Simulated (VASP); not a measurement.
# MnS (Alabandite): gap on the k-mesh against volume scale, fitted and tested on a withheld row

System: MnS (Alabandite), 2 Mn and 2 S in the cell, space group R-3m. From the study “A VASP study of MnS (Alabandite) (PBEsol + D3(BJ) + U): structure first, properties next”.

Method: PBEsol with D3(BJ), DFT+U (Mn d 3 eV), spin-polarised from an antiferromagnetic start; plane waves and PAW (Mn_pv, S) (VASP 6.6.1). Settings shared by all rows: PAW datasets (Mn_pv, S), PAW release PBE 64, 9×9×9 k-mesh, ENCUT 400 eV, ISMEAR 0, SIGMA 0.05 eV, starting moments 4.38 -4.38 0 0 μB. Of 3 collinear starts at PBEsol + D3(BJ) + U, the lowest ends antiferromagnetic, q = (0, 0, 1/2); experiment finds antiferromagnetic order below 150 K (arxiv:1108.4537), whose pattern may be longer, canted or incommensurate, which these cells can't show. Semilocal functionals usually underestimate gaps. Only a few collinear orders were tried, on the cell as listed. No search among competing phases was made, and a listed structure need not be the one stable at ambient conditions. All values are for a static lattice at zero temperature.

Results; the value marked ? is withheld:

```
volume scale  gap on the k-mesh (eV)
        0.94                  1.4823
        0.96                  1.5640
        0.98                  1.6431
           1                  1.7182
        1.02                  1.7891
        1.04                       ?
        1.06                  1.9198
```

Q: Choose a law, fit it, and give the withheld gap on the k-mesh (volume scale = 1.04).

**Law.** While the same band edges bound the gap, it moves smoothly with the deformation; a parabola in u = ln(V/1) holds the slope and its change. In symbols, E_g = c0 + c1 u + c2 u², with gap on the k-mesh in eV.

**Fit.** Least squares on 6 rows gives c0 = 1.71792, c1 = 3.6361 and c2 = -2.89099.

```
volume scale          u  computed      fit  computed − fit
        0.94  -0.061875    1.4823  1.48187         0.00043
        0.96  -0.040822    1.5640  1.56467        -0.00067
        0.98  -0.020203    1.6431  1.64328        -0.00018
           1          0    1.7182  1.71792         0.00028
        1.02   0.019803    1.7891  1.78879         0.00031
        1.06   0.058269    1.9198  1.91998        -0.00018
```

The slope at u = 0 is 3.64 eV per unit of ln V, the volume deformation potential of the gap.

**Prediction.** At volume scale = 1.04, u = 0.039221, so the law predicts 1.85608 eV. The computed value is 1.8564 eV, 0.00032 above the prediction (under 0.1 % of it). The row lies between fitted rows, so this is an interpolation. The miss is about equal to the rms residual of the fit, 0.00038.

Wall times in the study that this comes from, which may hold more runs than are used here (VASP, SCF, PBEsol+U+D3(BJ), spin-polarised, MnS, 4 atoms, k-mesh 9×9×9, cutoff 400 eV): 7 runs, 52 to 58 s each, on 4 MPI ranks of Intel Xeon Platinum 8259CL at 2.50GHz (Skylake/Cascade Lake), shared host.

[Lines on the potential files, build, host, timing and source positions are cut from VASP's logs without a mark.]

[Logs are printed without paths, hosts, clocks, repeated set-up lines and the standing remarks that a program may print on its own settings, such as how far it seeks lower states.]

[Hosts, paths, dates, database ids (printed as entryN), source tags and the programs' standing remarks are cut or masked in the printed files.]

[A measured line is paired with the nearest computed mode of its activity, which favours agreement.]

[In band tables of VASP the shares of atoms and orbitals are scaled to a sum of 1 inside the atoms' spheres.]
